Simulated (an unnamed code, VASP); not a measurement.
# GaP: VASP beside the unnamed code

Aim: how closely do two programs agree when they are given the same cell, functional and k mesh? The cell is taken from a series of runs on this material, whose earlier steps may have relaxed, scaled, displaced or heated it; both programs get it as it stands.

Method: plane waves, with VASP 6.6.1 beside it; LDA, in the unnamed code.

### 1. Set-up

It takes space group F-43m (No. 216, cubic). The conventional cell has a = 5.451 Å, b = 5.451 Å, c = 5.451 Å, α = 90.00°, β = 90.00°, γ = 90.00°. Ga has 4 P at 2.36 Å nearest. P has 4 Ga at 2.36 Å nearest. Farther neighbours are not listed.

### 2. The unnamed code: single point, LDA, pair 1

The unnamed code runs on its default PAW (the set named soft_2) files.

With cell and atoms fixed, the geometry can't cause a difference; cores, projectors, grids and the points listed under the comparison can.

Contents of input.yaml:

```yaml
crystal:
  lattice:
    - [-1.9270427564, -1.1125786525, 3.1468476443]
    - [1.9270427564, -1.1125786525, 3.1468476443]
    - [0.0, 2.2251573099, 3.1468476425]
  atoms:
    - { symbol: Ga, position: [0.0, 0.0, 0.0] }
    - { symbol: P, position: [0.75, 0.75, 0.75] }
kpoints:
  mp_grid: { grid: [6, 6, 6] }
hamiltonian:
  xc: lda
scf:
  occupations: { method: fixed }
  n_extra_bands: 30
output:
  wannier:
    kmesh: [12, 12, 12]
    projections:
      - { species: Ga, l: s, shell: 4 }
      - { species: Ga, l: p, shell: 4 }
      - { species: P, l: p, shell: 3 }
    minimise: false
    seedname: w
    disentanglement: { window: [-0.16, 18.73], frozen_window: [-0.16, 10.59] }
```

Started as:

```bash
$ dft run input.yaml --threads 8 --pin off --max-ram 18432MiB --backend cpu --events-out ev --progress --plain --runs-dir out
```

Numbers of over 12 decimals in the logs are rounded to 6 here.

The log of the run:

```text
scf.n_extra_bands = 30 over 9 filled bands (N_el = 18.0): the run solves 39 bands
Engine: dft, x86_64-unknown-linux-gnu
Pseudopotentials: kind: paw
Pseudopotential: Ga, paw, valence charge 13, recommended cutoff 420 eV (normal), Ga.paw
Pseudopotential: P, paw, valence charge 5, recommended cutoff 420 eV (normal), P.paw
Functional definition: SPW92
  exchange = slater_x
  correlation = pw_c
Crystal: 2 atoms, lattice volume = 40.481 Å³
Basis set: ecut = 420 eV, 749 PW (Γ)
Bands: 39, of which v1, the nominal top of the filled ones, is band 9 counted from 1 (8 counted from 0)
Symmetry: 24 space group operations
Space group: F-43m (ITA 216), of the structure as read, at distance tolerance 3.4e-5 Å
k-points: 16 of 216 (time reversal used)
Non-local potential: Ga, projectors of the file, l = 0: 2, l = 1: 2, l = 2: 3, l = 3: 1
Non-local potential: P, projectors of the file, l = 0: 2, l = 1: 2, l = 2: 2
PAW form: soft (Blöchl's): semilocal exchange-correlation on the pseudo side does not see the compensation charge
PAW frozen core: Ga, regenerated for the run's functional, and the local potential with it (the file was generated under x = pbe(κ = 0.804, μ = 0.219515), c = pbe(β = 0.066725))
PAW frozen core: P, regenerated for the run's functional, and the local potential with it (the file was generated under x = pbe(κ = 0.804, μ = 0.219515), c = pbe(β = 0.066725))
PAW one-centre angular grid: Ga, 590 points (default); XC on 64 Gauss nodes
PAW one-centre angular grid: P, 110 points (default); XC on 64 Gauss nodes
Initial density: superposition of atomic densities (neutral atoms: chi_scale 0, normalization atom), corrected by the library's trained network
Initial wavefunctions: pseudopotential atomic-orbital guess
Functional: x = slater, c = lda
SCF iter   1: F=—  HF=-4433.743576 eV  |F-HF|=—  |Δ(HF+E_count)|=         —  Δρ=6.06e-3  dr2=1.48e-2  ethr=1.77e-3  ⟨swp⟩=5.0  Hψ=2337  notcnv=0  defer=441
preconditioner: auto → none  [insulator: Δε(μ)=1.435 eV  Ē_g=33.233 eV  n_scr=14 (ndim 8)  ℏωp=24.8 eV  f_vac=0.011  ε∞_Penn≈1.6]
SCF iter   2: F=—  HF=-4433.739046 eV  |F-HF|=—  |Δ(HF+E_count)|=   4.53e-3  Δρ=2.85e-3  dr2=1.44e-3  ethr=8.24e-5  ⟨swp⟩=1.6  Hψ=763  notcnv=0  defer=445
SCF iter   3: F=—  HF=-4433.738631 eV  |F-HF|=—  |Δ(HF+E_count)|=   4.15e-4  Δρ=9.30e-4  dr2=2.50e-4  ethr=8.00e-6  ⟨swp⟩=2.4  Hψ=424  notcnv=0  defer=445
SCF iter   4: F=—  HF=-4433.738548 eV  |F-HF|=—  |Δ(HF+E_count)|=   8.32e-5  Δρ=3.53e-4  dr2=2.27e-5  ethr=1.39e-6  ⟨swp⟩=2.0  Hψ=416  notcnv=0  defer=443
SCF iter   5: F=—  HF=-4433.738545 eV  |F-HF|=—  |Δ(HF+E_count)|=   2.43e-6  Δρ=2.11e-5  dr2=1.06e-7  ethr=1.26e-7  ⟨swp⟩=2.5  Hψ=389  notcnv=0  defer=437
SCF iter   6: F=-4433.738545 eV  HF=-4433.738545 eV  |F-HF|=9.16e-9  |Δ(HF+E_count)|=   2.77e-8  Δρ=5.26e-6  dr2=8.87e-9  ethr=5.56e-10  ⟨swp⟩=11.7  Hψ=4845  notcnv=0
SCF 1 converged in 6 iterations: F = -4433.738545 eV  dr2 = 8.87e-9
  greatest PAW one-centre occupation: 0.994 electrons in one spin orbital (limit 2), on the Ga atom at site 0 (counted from 0), in its partial waves of l = 2
NSCF: frozen V_eff on 75 k-points
the Wannier pass solved 75 of the 1728 points of its mesh, and has the states at the others by symmetry: states obtained by the crystal's operations at points that were solved too leave a residual of 3.99e-13 eV (read by the count's bands and the next), within 5.56e-6 eV
SCF converged after 6 iterations
Free energy (F): -4433.738545 eV
Harris-Foulkes:  -4433.738545 eV  (|F-HF|=9.16e-9)
Internal energy: -4433.738545 eV  (E = F + TS)
E sigma→0 (E₀):  -4433.738545 eV
Fermi energy:    6.848025 eV
--- Per-component energies (eV) ---
  E_band       = -64.403039
  E_kinetic    = 186.696961
  E_local      = -2206.025952  (includes V_loc(G=0)·N_el)
  E_nonlocal   = 462.041167
  E_hartree    = 1017.479259
  E_xc         = -130.094160
  E_vxc        = -119.631491  (∫ρ·V_xc dr)
  E_paw        = -2453.036592  (= ΣΔE_a)
  E_vpaw       = -422.446416  (= ΣTr[D̂ρ^β])
  E_aug_tail   = -0.000117  (compensation charges beyond the density's cutoff)
  E_ewald      = -1312.644943
  E_core_change = 1.845831  (= ΣΔE_core)
  E_smearing   = -0.000000  (= −TS)
  E_closure    = -0.000000  (closes the sum)
  Σ components = -4433.738545   (vs F -4433.738545, Δ=0.00e0)
--- Band table (eV; the first three rows and the last of 16) ---
  k-point 0: bands = [... 5 lower, -5.6731, 6.8480, 6.8480, 6.8480, 8.4544, 10.6292, 10.6292, 10.6292, ... 26 higher]
  k-point 1: bands = [... 5 lower, -5.3171, 4.4042, 6.4703, 6.4703, 9.0909, 11.1818, 11.1818, 11.7259, ... 26 higher]
  k-point 2: bands = [... 5 lower, -4.3650, 1.5694, 5.9296, 5.9296, 8.5719, 11.5618, 11.5618, 14.2503, ... 26 higher]
  k-point 15: bands = [... 5 lower, -2.6005, 0.1418, 3.4275, 3.5340, 10.1911, 10.3706, 14.2598, 14.2847, ... 26 higher]
```

It took 2.5 s on 8 threads of AMD EPYC 9B45 (Zen 5), shared host; peak memory 1.4 GiB.

### 3. VASP: single point, LDA, pair 1

The same cell, functional (in two slightly different forms) and mesh now go to VASP, with its own data sets.

Lines of VASP's logs that name or quote its potential files are left out.

Contents of INCAR:

```
SYSTEM = GaP
PREC = Accurate
ENCUT = 400
EDIFF = 1E-06
NELM = 120
ISMEAR = 0
SIGMA = 0.01
LREAL = .FALSE.
ALGO = Normal
GGA = PW92
NBANDS = 15
LORBIT = 11
LWAVE = .FALSE.
LCHARG = .FALSE.
ISIF = 2
LASPH = .TRUE.
GGA_COMPAT = .FALSE.
EFERMI = MIDGAP
```

Contents of POSCAR:

```
GaP
1.0
   -1.9270427564     -1.1125786525      3.1468476443
    1.9270427564     -1.1125786525      3.1468476443
    0.0000000000      2.2251573099      3.1468476425
Ga P
1 1
Direct
    0.0000000000      0.0000000000      0.0000000000
    0.7500000000      0.7500000000      0.7500000000
```

Contents of KPOINTS:

```
Automatic mesh
0
Gamma
6 6 6
0 0 0
```

Potentials, in the order of the species: Ga_d and P (LDA family, release 64).

Started as:

```bash
$ mpirun -np 1 vasp_std
```

The log of the run:

```text
[banner, memory and clock lines left out]
running    1 mpi-ranks, on    1 nodes
 distrk:  each k-point on    1 cores,    1 groups
 distr:  one band on    1 cores,    1 groups

 POSCAR found type information on POSCAR GaP
 POSCAR found :  2 types and       2 ions
|                                                                             |
|               ----> ADVICE to this user running VASP <----                  |
|                                                                             |
|     You enforced a specific xc type in the INCAR file but a different       |
|     [... a line on the potential file left out ...]
|     I HOPE YOU KNOW WHAT YOU ARE DOING!                                     |
|                                                                             |

 LDA part: xc-table for (Slater(with rela. corr.)+PW92), standard interpolation
 POSCAR, INCAR and KPOINTS ok, starting setup
 FFT: planning ... GRIDC
 FFT: planning ... GRID_SOFT
 FFT: planning ... GRID
 WAVECAR not read
 entering main loop
       N       E                     dE             d eps       ncg     rms          rms(c)
DAV:   1     0.712914916678E+02    0.71291E+02   -0.80895E+03   480   0.152E+03
DAV:   2    -0.537693881168E+01   -0.76668E+02   -0.73667E+02   550   0.277E+02
DAV:   3    -0.106588674452E+02   -0.52819E+01   -0.52666E+01   613   0.638E+01
DAV:   4    -0.107423491616E+02   -0.83482E-01   -0.83458E-01   596   0.865E+00
DAV:   5    -0.107440849062E+02   -0.17357E-02   -0.17357E-02   635   0.105E+00    0.430E+00
DAV:   6    -0.104720019087E+02    0.27208E+00   -0.38624E-01   720   0.108E+01    0.277E+00
DAV:   7    -0.104242436471E+02    0.47758E-01   -0.88854E-02   629   0.210E+00    0.104E+00
DAV:   8    -0.104194482475E+02    0.47954E-02   -0.11986E-02   607   0.126E+00    0.183E-01
DAV:   9    -0.104194212574E+02    0.26990E-04   -0.10323E-03   697   0.438E-01    0.659E-02
DAV:  10    -0.104194222955E+02   -0.10380E-05   -0.47876E-05   699   0.757E-02    0.270E-02
DAV:  11    -0.104194288654E+02   -0.65699E-05   -0.80088E-06   587   0.433E-02    0.668E-03
DAV:  12    -0.104194286896E+02    0.17575E-06   -0.44031E-07   387   0.720E-03
   1 F= -.10419429E+02 E0= -.10419429E+02  d E =0.000000E+00
```

Hardware: 1 MPI rank of Intel Xeon Platinum 8259CL at 2.50GHz (Skylake/Cascade Lake), shared host.

Parts of OUTCAR (step 3):

```text
ion  position               nearest neighbor table
   1  0.000  0.000  0.000-   2 2.36   2 2.36   2 2.36   2 2.36
   2  0.750  0.750  0.750-   1 2.36   1 2.36   1 2.36   1 2.36

  LATTYP: Found a face centered cubic cell.
 ALAT       =     5.4505000026

 Subroutine GETGRP returns: Found 24 space group operations
 (whereof 24 operations were pure point group operations)

The static configuration has the point symmetry T_d .

 Found     16 irreducible k-points:

   k-points           NKPTS =     16   k-points in BZ     NKDIM =     16   number of bands    NBANDS=     15

   dimension x,y,z NGX =    28 NGY =   28 NGZ =   28
   dimension x,y,z NGXF=    56 NGYF=   56 NGZF=   56

   ENCUT  =  400.0 eV  29.40 Ry    5.42 a.u.   6.29  6.29  6.29*2*pi/ulx,y,z

   NELECT =      18.0000    total number of electrons

 k-points in reciprocal lattice and weights: Automatic mesh
   0.00000000  0.00000000  0.00000000       0.005
   0.16666667  0.00000000  0.00000000       0.037
   0.33333333 -0.00000000  0.00000000       0.037
   0.50000000  0.00000000  0.00000000       0.019
   0.16666667  0.16666667  0.00000000       0.028
   0.33333333  0.16666667  0.00000000       0.111
   0.50000000  0.16666667 -0.00000000       0.111
  -0.33333333  0.16666667 -0.00000000       0.111
  -0.16666667  0.16666667  0.00000000       0.056
[...]
-0.33333333  0.33333333  0.16666667       0.111
  -0.33333333  0.50000000  0.16666667       0.056

 average (electrostatic) potential at core
       1 -66.5712       2 -84.6180

 E-fermi :   5.2627

 k-point     1 :       0.0000    0.0000    0.0000
  band No.  band energies     occupation
    ...
      5     -10.1039      2.00000
      6      -7.9947      2.00000
      7       4.5162      2.00000
      8       4.5162      2.00000
      9       4.5162      2.00000
     10       6.1489      0.00000
     11       8.3050      0.00000
     12       8.3050      0.00000
     13       8.3050      0.00000
     14      13.0037      0.00000
    ...

 k-point     2 :       0.1667    0.0000    0.0000
  band No.  band energies     occupation
    ...
      5     -10.1038      2.00000
      6      -7.6387      2.00000
      7       2.0795      2.00000
      8       4.1390      2.00000
      9       4.1390      2.00000
     10       6.7759      0.00000
     11       8.8591      0.00000
     12       8.8591      0.00000
     13       9.4061      0.00000
     14      13.4430      0.00000
    ...

 k-point     3 :       0.3333   -0.0000    0.0000
  band No.  band energies     occupation
    ...
      5     -10.1006      2.00000
      6      -6.6861      2.00000
      7      -0.7547      2.00000
      8       3.5987      2.00000
      9       3.5987      2.00000
     10       6.2555      0.00000
     11       9.2399      0.00000
     12       9.2399      0.00000
     13      11.9284      0.00000
     14      13.9593      0.00000
    ...

  Total       -0.7326835     -0.7326835     -0.7326835     -0.0000000      0.0000000      0.0000000
  in kB      -28.9986627    -28.9986627    -28.9986627     -0.0000000      0.0000000      0.0000000
  external PRESSURE =     -28.9986627 kB  Pullay stress =       0.0000000 kB

  energy-cutoff  :      400.00
  volume of cell :       40.48
      direct lattice vectors                 reciprocal lattice vectors
    -1.927042756 -1.112578653  3.146847644    -0.259464923 -0.149802143  0.105926111
     1.927042756 -1.112578653  3.146847644     0.259464923 -0.149802143  0.105926111
     0.000000000  2.225157310  3.146847643     0.000000000  0.299604286  0.105926111

 POSITION                                       TOTAL-FORCE (eV/Angst)
 -----------------------------------------------------------------------------------
      0.00000      0.00000      0.00000        -0.000000      0.000000      0.000000
      0.00000      0.00000      7.08041         0.000000     -0.000000     -0.000000
 -----------------------------------------------------------------------------------
    total drift:                               -0.000000     -0.000000     -0.000001

  FREE ENERGIE OF THE ION-ELECTRON SYSTEM (eV)
  ---------------------------------------------------
  free  energy   TOTEN  =       -10.4194286896 eV

  energy  without entropy=      -10.4194286896  energy(sigma->0) =      -10.41942869

 total charge
# of ion       s       p       d       tot
------------------------------------------
    1        0.873   0.861  10.011  11.745
    2        1.023   1.517   0.000   2.540
--------------------------------------------------
tot          1.896   2.378  10.011  14.284

[... 3 further parts left out ...]
```

The run ends at a pressure of -2.90 GPa.

### 4. Comparison

Known differences besides the potentials themselves: fixed occupations in the unnamed code, narrow Gaussian smearing in VASP; the cutoff is 420 eV in the unnamed code and 400 eV in VASP; VASP's log shows a relativistic correction to its local exchange, the unnamed code's none. Total energies have different zeros and are not compared.

Compared:

```tsv
quantity	unnamed code	VASP	difference
gap on the k mesh (eV)	1.491	1.493	-0.002
```

A gap on the mesh is an upper bound, since the band edges may lie between its points.

### 5. VASP: single point, LDA, pair 2

With cell and atoms fixed, the geometry can't cause a difference; cores, projectors, grids and the points listed under the comparison can.

INCAR, as its differences from that of step 3:

```diff
@@ -5,4 +5,4 @@
 NELM = 120
-ISMEAR = 0
-SIGMA = 0.01
+ISMEAR = -1
+SIGMA = 0.02
 LREAL = .FALSE.
```

POSCAR is that of step 3.

KPOINTS is that of step 3.

Started as:

```bash
$ mpirun -np 1 vasp_std
```

The log of the run:

```text
[banner, memory and clock lines left out]
running    1 mpi-ranks, on    1 nodes
[...]
[... a notice as in an earlier step ...]

 LDA part: xc-table for (Slater(with rela. corr.)+PW92), standard interpolation
 POSCAR, INCAR and KPOINTS ok, starting setup
[...]
entering main loop
       N       E                     dE             d eps       ncg     rms          rms(c)
DAV:   1     0.712895363916E+02    0.71290E+02   -0.80895E+03   480   0.152E+03
DAV:   2    -0.537693881422E+01   -0.76666E+02   -0.73556E+02   550   0.277E+02
[... 10 cycles as in an earlier step ...]
   1 F= -.10419429E+02 E0= -.10419429E+02  d E =-.204935E-17
```

From OUTCAR (step 5):

```text
[... 6 parts as in an earlier step ...]

[... 1 further part left out ...]
[key lines of the parts left out:]
E-fermi :   5.2627
```

The run ends at a pressure of -2.90 GPa.

[end of part 1 of 2]

[Lines on the potential files, build, host, timing and source positions are cut from VASP's logs without a mark.]

[Logs are printed without paths, hosts, clocks, repeated set-up lines and the standing remarks that a program may print on its own settings, such as how far it seeks lower states.]

[Hosts, paths, dates, database ids (printed as entryN), source tags and the programs' standing remarks are cut or masked in the printed files.]

[VASP runs that did not converge can be left out without a line of their own.]
